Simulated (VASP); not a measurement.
# Fe3Rh (Fm-3m) in VASP: single point with PBEsol

Aim: the single point of Fe3Rh with PBEsol.

Everything below comes from runs of VASP 6.6.1. Logs are shortened: lines on timing, memory, paths and dates and some standing lists are left out, and cuts for length are marked.

### 1 The cell of the first run

The structure is cubic, space group Fm-3m (No. 225). The conventional cell has a = 5.744 Å, b = 5.744 Å, c = 5.744 Å, α = 90.00°, β = 90.00°, γ = 90.00°. Fe (site symmetry -43m) has 10 Fe at 2.49 to 2.87 Å and 4 Rh at 2.49 Å within 3.3 Å. Fe (site symmetry m-3m) has 8 Fe at 2.49 Å and 6 Rh at 2.87 Å within 3.3 Å. Within 3.3 Å of Rh (site symmetry m-3m) lie 14 Fe at 2.49 to 2.87 Å.

### 2 Single point, PBEsol, collinear spin, ferromagnetic start

Contents of INCAR:

```
  ALGO = Normal
  EDIFF = 1E-6
  ENCUT = 520
  GGA = PS
  ISIF = 2
  ISMEAR = -1
  ISPIN = 2
  LASPH = T
  LCHARG = F
  LMAXMIX = 4
  LORBIT = 11
  LREAL = F
  LWAVE = F
  MAGMOM = 2.9 2.9 2.6 0.9
  NBANDS = 32
  NELM = 150
  PREC = Accurate
  SIGMA = 0.1
```

Contents of KPOINTS:

```
k-points
0
Gamma
  12 12 12
```

Contents of POSCAR:

```
Fe3Rh
1.0
    0.0000000000      2.8717954800      2.8717954800
    2.8717954800      0.0000000000      2.8717954800
    2.8717954800      2.8717954800      0.0000000000
Fe Rh
3 1
Direct
    0.7500000000      0.7500000000      0.7500000000
    0.2500000000      0.2500000000      0.2500000000
    0.0000000000      0.0000000000      0.0000000000
    0.5000000000      0.5000000000      0.5000000000
```

Potentials or basis: VASP PAW PBE potentials, release 64 (Fe, Rh_pv).

Started as:

```bash
$ cat potpaw_PBE.64/Fe/POTCAR potpaw_PBE.64/Rh_pv/POTCAR > POTCAR
$ mpirun -np 1 vasp_std > vasp.out
```

OUTCAR:

```text
EDIFF = 1E-6
   ENCUT = 520
   GGA = PS
   ISIF = 2
   ISMEAR = -1
   ISPIN = 2
   LASPH = T
   LORBIT = 11
   LREAL = F
   NELM = 150
   PREC = Accurate

 ion  position               nearest neighbor table
   1  0.750  0.750  0.750-   3 2.49   4 2.49   4 2.49   4 2.49   4 2.49   3 2.49   3 2.49   3 2.49
                             2 2.87   2 2.87   2 2.87   2 2.87   2 2.87   2 2.87
   2  0.250  0.250  0.250-   3 2.49   4 2.49   3 2.49   3 2.49   3 2.49   4 2.49   4 2.49   4 2.49
                             1 2.87   1 2.87   1 2.87   1 2.87   1 2.87   1 2.87
   3  0.000  0.000  0.000-   1 2.49   2 2.49   1 2.49   1 2.49   1 2.49   2 2.49   2 2.49   2 2.49
                             4 2.87   4 2.87   4 2.87   4 2.87   4 2.87   4 2.87
   4  0.500  0.500  0.500-   1 2.49   2 2.49   2 2.49   2 2.49   2 2.49   1 2.49   1 2.49   1 2.49
                             3 2.87   3 2.87   3 2.87   3 2.87   3 2.87   3 2.87

  LATTYP: Found a face centered cubic cell.
 ALAT       =     5.7435909600

  Lattice vectors:

 A1 = (   0.0000000000,   2.8717954800,   2.8717954800)
 A2 = (   2.8717954800,   0.0000000000,   2.8717954800)
 A3 = (   2.8717954800,   2.8717954800,   0.0000000000)

Analysis of symmetry for initial positions (statically):
=====================================================================
 Subroutine PRICEL returns:
 Original cell was already a primitive cell.

 Routine SETGRP: Setting up the symmetry group for a
 face centered cubic supercell.

 Subroutine GETGRP returns: Found 48 space group operations
 (whereof 48 operations were pure point group operations)
 out of a pool of 48 trial point group operations.

The static configuration has the point symmetry O_h .

Analysis of symmetry for dynamics (positions and initial velocities):
=====================================================================
 Subroutine PRICEL returns:
 Original cell was already a primitive cell.

 Routine SETGRP: Setting up the symmetry group for a
 face centered cubic supercell.

 Subroutine GETGRP returns: Found 48 space group operations
 (whereof 48 operations were pure point group operations)
 out of a pool of 48 trial point group operations.

The dynamic configuration has the point symmetry O_h .

Analysis of structural, dynamic, and magnetic symmetry:
=====================================================================
 Subroutine PRICEL returns:
 Original cell was already a primitive cell.

 Routine SETGRP: Setting up the symmetry group for a
 face centered cubic supercell.

 Subroutine GETGRP returns: Found 48 space group operations
 (whereof 48 operations were pure point group operations)
 out of a pool of 48 trial point group operations.

The overall configuration has the point symmetry O_h .

 Subroutine INISYM returns: Found 48 space group operations
 (whereof 48 operations are pure point group operations),
 and found     1 'primitive' translations

----------------------------------------------------------------------------------------

                                     Primitive cell

  volume of cell :      47.3686

  direct lattice vectors                    reciprocal lattice vectors
     0.000000000  2.871795480  2.871795480    -0.174107106  0.174107106  0.174107106
     2.871795480  0.000000000  2.871795480     0.174107106 -0.174107106  0.174107106
     2.871795480  2.871795480  0.000000000     0.174107106  0.174107106 -0.174107106

  length of vectors
     4.061332116  4.061332116  4.061332116     0.301562354  0.301562354  0.301562354

  position of ions in fractional coordinates (direct lattice)
     0.750000000  0.750000000  0.750000000
     0.250000000  0.250000000  0.250000000
     0.000000000  0.000000000  0.000000000
     0.500000000  0.500000000  0.500000000

  ion indices of the primitive-cell ions
   primitive index   ion index
                 1           1
                 2           2
                 3           3
                 4           4

----------------------------------------------------------------------------------------

 KPOINTS: k-points

Automatic generation of k-mesh.
 Grid dimensions read from file:
 generate k-points for:   12   12   12

 Generating k-lattice:

  Cartesian coordinates                     Fractional coordinates (reciprocal lattice)
    -0.014508925  0.014508925  0.014508925     0.083333333  0.000000000  0.000000000
     0.014508925 -0.014508925  0.014508925     0.000000000  0.083333333  0.000000000
     0.014508925  0.014508925 -0.014508925     0.000000000  0.000000000  0.083333333

  Length of vectors
     0.025130196  0.025130196  0.025130196

  Shift w.r.t. Gamma in fractional coordinates (k-lattice)
     0.000000000  0.000000000  0.000000000

 Subroutine IBZKPT returns following result:
 ===========================================

 Found     72 irreducible k-points:

 Following reciprocal coordinates:
            Coordinates               Weight
  0.000000  0.000000  0.000000      1.000000
  0.083333  0.000000  0.000000      8.000000
  0.166667  0.000000  0.000000      8.000000
  0.250000  0.000000  0.000000      8.000000
  0.333333  0.000000  0.000000      8.000000
  0.416667  0.000000  0.000000      8.000000
[... 16 lines left out ...]
  0.500000  0.166667  0.000000     24.000000
 -0.416667  0.166667  0.000000     24.000000
 [... further k-points ...]
   k-points           NKPTS =     72   k-points in BZ     NKDIM =     72   number of bands    NBANDS=     32
   number of dos      NEDOS =    301   number of ions     NIONS =      4
   total plane-waves  NPLWV =  27000
   dimension x,y,z NGX =    30 NGY =   30 NGZ =   30
   dimension x,y,z NGXF=    60 NGYF=   60 NGZF=   60
   ions per type =               3   1
   NGX,Y,Z   is equivalent  to a cutoff of  12.28, 12.28, 12.28 a.u.
   NGXF,Y,Z  is equivalent  to a cutoff of  24.56, 24.56, 24.56 a.u.
 SYSTEM =  unknown system
   PREC   = accura    normal or accurate (medium, high low for compatibility)
   ISTART =      0    job   : 0-new  1-cont  2-samecut
   ICHARG =      2    charge: 1-file 2-atom 10-const
   ISPIN  =      2    spin polarized calculation?
   LNONCOLLINEAR =      F non collinear calculations
   LSORBIT =      F    spin-orbit coupling
   LASPH  =      T    aspherical Exc in radial PAW
   ENCUT  =  520.0 eV  38.22 Ry    6.18 a.u.   7.55  7.55  7.55*2*pi/ulx,y,z
   NELM   =    150;   NELMIN=  2; NELMDL= -5     # of ELM steps
   EDIFF  = 0.1E-05   stopping-criterion for ELM
   LREAL  =      F    real-space projection
   EDIFFG = 0.1E-04   stopping-criterion for IOM
   NSW    =      0    number of steps for IOM
   IBRION =     -1    ionic relax: 0-MD 1-quasi-New 2-CG
   NFREE  =      0    steps in history (QN), initial steepest desc. (CG)
   ISIF   =      2    stress and relaxation
   ISYM   =      2    0-nonsym 1-usesym 2-fastsym
   POTIM  = 0.5000    time-step for ionic-motion
   TEBEG  =    0.0;   TEEND  =   0.0 temperature during run
   PSTRESS=    0.0 pullay stress
   NELECT =      39.0000    total number of electrons
   NUPDOWN=      -1.0000    fix difference up-down
   EMIN   =  10.00;   EMAX   =-10.00  energy-range for DOS
   EFERMI =   0.00;   METHOD = LEGACY
   ISMEAR =    -1;   SIGMA  =   0.10  broadening in eV -4-tet -1-fermi 0-gaus
   EFERMI_NEDOS =   21; number of points for ismear=-14 and -15
   IALGO  =     38    algorithm
   IMIX   =      4    mixing-type and parameters
     AMIX     =   0.40;   BMIX     =  1.00
     AMIX_MAG =   1.60;   BMIX_MAG =  1.00
  volume/ion in A,a.u.               =      11.84        79.91
  Fermi-wavevector in a.u.,A,eV,Ry     =   1.534380  2.899557 32.032485  2.354321
  Thomas-Fermi vector in A             =   2.641316
   LORBIT       =     11    0 simple, 1 ext, 2 COOP (PROOUT), +10 PAW based schemes
   GGA     = PS    functional components
   LHFCALC =     F    Hartree Fock is set to
   AEXX    =    0.0000 exact exchange contribution
   IVDW    =     0    specifies the selected vdW correction
   LEPSILON=     F    determine dielectric tensor
   LRPA    =     F    only Hartree local field effects (RPA)
 spin polarized calculation
  energy-cutoff  :      520.00
  volume of cell :       47.37
 maximum number of plane-waves:      1303
   NGX = 15   NGY = 15   NGZ = 15

 number of electron      39.0000027 magnetization       8.7734554

 Free energy of the ion-electron system (eV)
  ---------------------------------------------------
  ext. energy  EPLUGINS =         0.00000000
  ---------------------------------------------------
  free energy    TOTEN  =       -34.81661519 eV

  energy without entropy =      -34.71303322  energy(sigma->0) =      -34.76482421

 E-fermi :   7.8337     XC(G=0): -13.5842

 val. band max:        7.8276003352   @ k =  -0.4167   0.4167   0.0833
 cond. band min:       7.8364851285   @ k =   0.4167   0.3333   0.0833
 fundamental gap:      0.0088847933
 Fermi energy:         7.8337446772

 spin component 1

 k-point     1 :       0.0000    0.0000    0.0000
  band No.  band energies     occupation
      1     -39.1533      1.00000
      2     -39.1533      1.00000
      3     -39.1533      1.00000
      4      -0.9671      1.00000
      5       2.1002      1.00000
      6       2.1002      1.00000
[... 23 lines left out ...]
     30      17.2011      0.00000
     31      17.2011      0.00000

 k-point     2 :       0.0833    0.0000    0.0000
  band No.  band energies     occupation
      1     -39.1536      1.00000
      2     -39.1533      1.00000
      3     -39.1533      1.00000
      4      -0.8568      1.00000
      5       2.1511      1.00000
      6       2.1511      1.00000
[... 23 lines left out ...]
     30      17.0081      0.00000
     31      17.3622      0.00000

 k-point     3 :       0.1667    0.0000    0.0000
  band No.  band energies     occupation
      1     -39.1544      1.00000
      2     -39.1533      1.00000
      3     -39.1533      1.00000
      4      -0.5332      1.00000
      5       2.2988      1.00000
      6       2.2988      1.00000
[... 703 lines left out ...]
     30      18.2637      0.00000
     31      19.8737      0.00000

 k-point    24 :      -0.4167    0.1667    0.0000
  band No.  band energies     occupation
      1     -39.1572      1.00000
      2     -39.1543      1.00000
      3     -39.1535      1.00000
      4       1.9216      1.00000
      5       2.3920      1.00000
      6       2.8687      1.00000
[... 23 lines left out ...]
     30      18.1861      0.00000
     31      20.0727      0.00000

 [... further k-points ...]

 spin component 2

 k-point     1 :       0.0000    0.0000    0.0000
  band No.  band energies     occupation
      1     -38.4086      1.00000
      2     -38.4086      1.00000
      3     -38.4086      1.00000
      4      -0.6408      1.00000
      5       3.4758      1.00000
      6       3.4758      1.00000
[... 23 lines left out ...]
     30      18.0284      0.00000
     31      18.0284      0.00000

 k-point     2 :       0.0833    0.0000    0.0000
  band No.  band energies     occupation
      1     -38.4089      1.00000
      2     -38.4086      1.00000
      3     -38.4086      1.00000
      4      -0.5299      1.00000
      5       3.5198      1.00000
      6       3.5198      1.00000
[... 23 lines left out ...]
     30      17.6288      0.00000
     31      18.0776      0.00000

 k-point     3 :       0.1667    0.0000    0.0000
  band No.  band energies     occupation
      1     -38.4098      1.00000
      2     -38.4086      1.00000
      3     -38.4086      1.00000
      4      -0.2038      1.00000
      5       3.6431      1.00000
      6       3.6431      1.00000
[... 703 lines left out ...]
     30      19.1539      0.00000
     31      20.6457      0.00000

 k-point    24 :      -0.4167    0.1667    0.0000
  band No.  band energies     occupation
      1     -38.4128      1.00000
      2     -38.4097      1.00000
      3     -38.4088      1.00000
      4       2.4351      1.00000
      5       2.9932      1.00000
      6       3.8507      1.00000
[... 23 lines left out ...]
     30      19.0779      0.00000
     31      20.8108      0.00000

 [... further k-points ...]

 [bands above 31 left out]

------------------------ aborting loop because EDIFF is reached ----------------------------------------

  FORCE on cell =-STRESS in cart. coord.  units (eV):
  Direction    XX          YY          ZZ          XY          YZ          ZX
  --------------------------------------------------------------------------------------
  -------------------------------------------------------------------------------------
  Total        1.5048819      1.5048819      1.5048819      0.0000000     -0.0000000     -0.0000000
  in kB       50.9005502     50.9005502     50.9005502      0.0000000     -0.0000000     -0.0000000
  external PRESSURE =      50.9005502 kB  Pullay stress =       0.0000000 kB

 VOLUME and BASIS-vectors are now :
 -----------------------------------------------------------------------------
  energy-cutoff  :      520.00
  volume of cell :       47.37
      direct lattice vectors                 reciprocal lattice vectors
     0.000000000  2.871795480  2.871795480    -0.174107106  0.174107106  0.174107106
     2.871795480  0.000000000  2.871795480     0.174107106 -0.174107106  0.174107106
     2.871795480  2.871795480  0.000000000     0.174107106  0.174107106 -0.174107106

 POSITION                                       TOTAL-FORCE (eV/Angst)
 -----------------------------------------------------------------------------------
      4.30769      4.30769      4.30769         0.000000      0.000000     -0.000000
      1.43590      1.43590      1.43590        -0.000000     -0.000000      0.000000
      0.00000      0.00000      0.00000        -0.000000     -0.000000     -0.000000
      2.87180      2.87180      2.87180        -0.000000     -0.000000     -0.000000
 -----------------------------------------------------------------------------------
    total drift:                                0.000000     -0.000000      0.000000

  FREE ENERGIE OF THE ION-ELECTRON SYSTEM (eV)
  ---------------------------------------------------
  free  energy   TOTEN  =       -34.8166151937 eV

  energy  without entropy=      -34.7130332231  energy(sigma->0) =      -34.76482421

 total charge

# of ion       s       p       d       tot
------------------------------------------
    1        0.498   0.554   6.194   7.246
    2        0.498   0.554   6.194   7.246
    3        0.460   0.514   6.271   7.245
    4        0.448   6.357   7.143  13.947
--------------------------------------------------
tot          1.904   7.978  25.802  35.684

 magnetization (x)

# of ion       s       p       d       tot
------------------------------------------
    1        0.004  -0.027   2.734   2.711
    2        0.004  -0.027   2.734   2.711
    3       -0.004  -0.024   2.472   2.443
    4       -0.027  -0.040   0.919   0.852
--------------------------------------------------
tot         -0.023  -0.119   8.859   8.717
```

It took 3.5 min on 1 thread of Intel Xeon Platinum 8488C (Sapphire Rapids), shared host; peak memory 0.3 GiB.

Results:

```
Free energy                                           : -34.8166 eV
Pressure                                              : 5.1 GPa
Net moment                                            : 8.77 μB per cell
Site moments                                          : Fe +2.71, +2.44 (each value once); Rh +0.85 μB
Valence electrons inside the program's atomic spheres : Fe 7.25; Rh 13.95
```

Levels at points of the mesh, in eV from the Fermi level:
Spin up:
| k point | band 22 | band 23 | band 24 | band 25 | band 26 | band 27 |
| --- | --- | --- | --- | --- | --- | --- |
| (0.00, 0.00, 0.00) | -0.14 | -0.14 | -0.14 | 7.88 | 7.88 | 7.88 |
| (0.50, 0.00, 0.00) | -0.80 | -0.80 | -0.38 | -0.02 | 6.92 | 6.92 |
| (0.50, 0.50, 0.00) | -0.42 | 0.18 | 0.18 | 0.26 | 0.26 | 0.61 |
Spin down:
```tsv
k point	band 13	band 14	band 15	band 16	band 17	band 18
(0.00, 0.00, 0.00)	-0.70	-0.70	-0.70	0.88	0.88	1.65
(0.50, 0.00, 0.00)	-1.51	-1.34	-1.34	0.86	0.86	1.22
(0.50, 0.50, 0.00)	-0.59	-0.20	-0.20	0.29	0.57	0.57
```

Caveat: the cell stands under pressure; the PAW data sets were made with another functional, which shifts forces and pressure a little.
